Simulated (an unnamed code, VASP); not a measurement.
## AgB2: VASP beside the unnamed code

```
CELL_PARAMETERS angstrom
3.00000 0.00000 0.00000
-1.50000 2.59808 0.00000
0.00000 0.00000 3.24000
ATOMIC_POSITIONS crystal
Ag 0.00000 0.00000 0.00000
B 0.66667 0.33333 0.50000
B 0.33333 0.66667 0.50000
```

Alike in both runs: task relaxation of cell and atoms; functional LDA; k mesh 10 × 10 × 8; occupations fermi-dirac, width 0.05 eV; no spin polarisation.

```csv
,VASP,unnamed code
version,VASP 6.6.1,unnamed code
potentials or method,"VASP PAW LDA potentials, release 64 (Ag, B)",unnamed-code PAW
plane-wave cutoff (eV),600,420
valence electrons in the cell,17,25
```

The unnamed code gave:

```
gap on the k mesh at the Fermi level, each at its own relaxed structure (eV) : none
relaxed volume (Å³/atom)                                                     : 10.04
relaxed cell length with the largest relative difference (Å)                 : 3.924
energy change over the relaxation (meV/atom)                                 : -283
```

Problem. Estimate VASP's values.

Solution. gap on the k mesh at the Fermi level, each at its own relaxed structure (eV): none; relaxed volume (Å³/atom): 10.05; relaxed cell length with the largest relative difference (Å): 3.927; energy change over the relaxation (meV/atom): -286.

A gap of «none» marks a metal or a gap that the smearing closes. The two sets of potentials don't hold the same shells in valence.

Caveats: the volume moved by over 15 %; the plane-wave basis is chosen anew once the cell has moved, so the energies of steps on either side of that aren't comparable (unnamed code); the PAW data sets come from PBE, with cores solved anew for the run's functional, which leaves a small shift of forces and pressure (unnamed code).

How long it took:

|  | VASP | unnamed code |
| --- | --- | --- |
| wall time | not given | 14 s |
| run on | 1 core | 2 threads |
| processor | Intel Xeon Platinum 8559C (Emerald Rapids) | Arm Neoverse V2 |
| launch command | `mpirun -np 1 vasp_std > vasp.out` | `dft run input.yaml --threads 2 --pin off --max-ram 5632MiB --backend cpu --events-out ev --progress --plain --runs-dir out` |

Each run was timed once on a shared host, so it is rough. The unnamed code's time covers its whole relaxation, of 13 steps. The unnamed code was a development build.
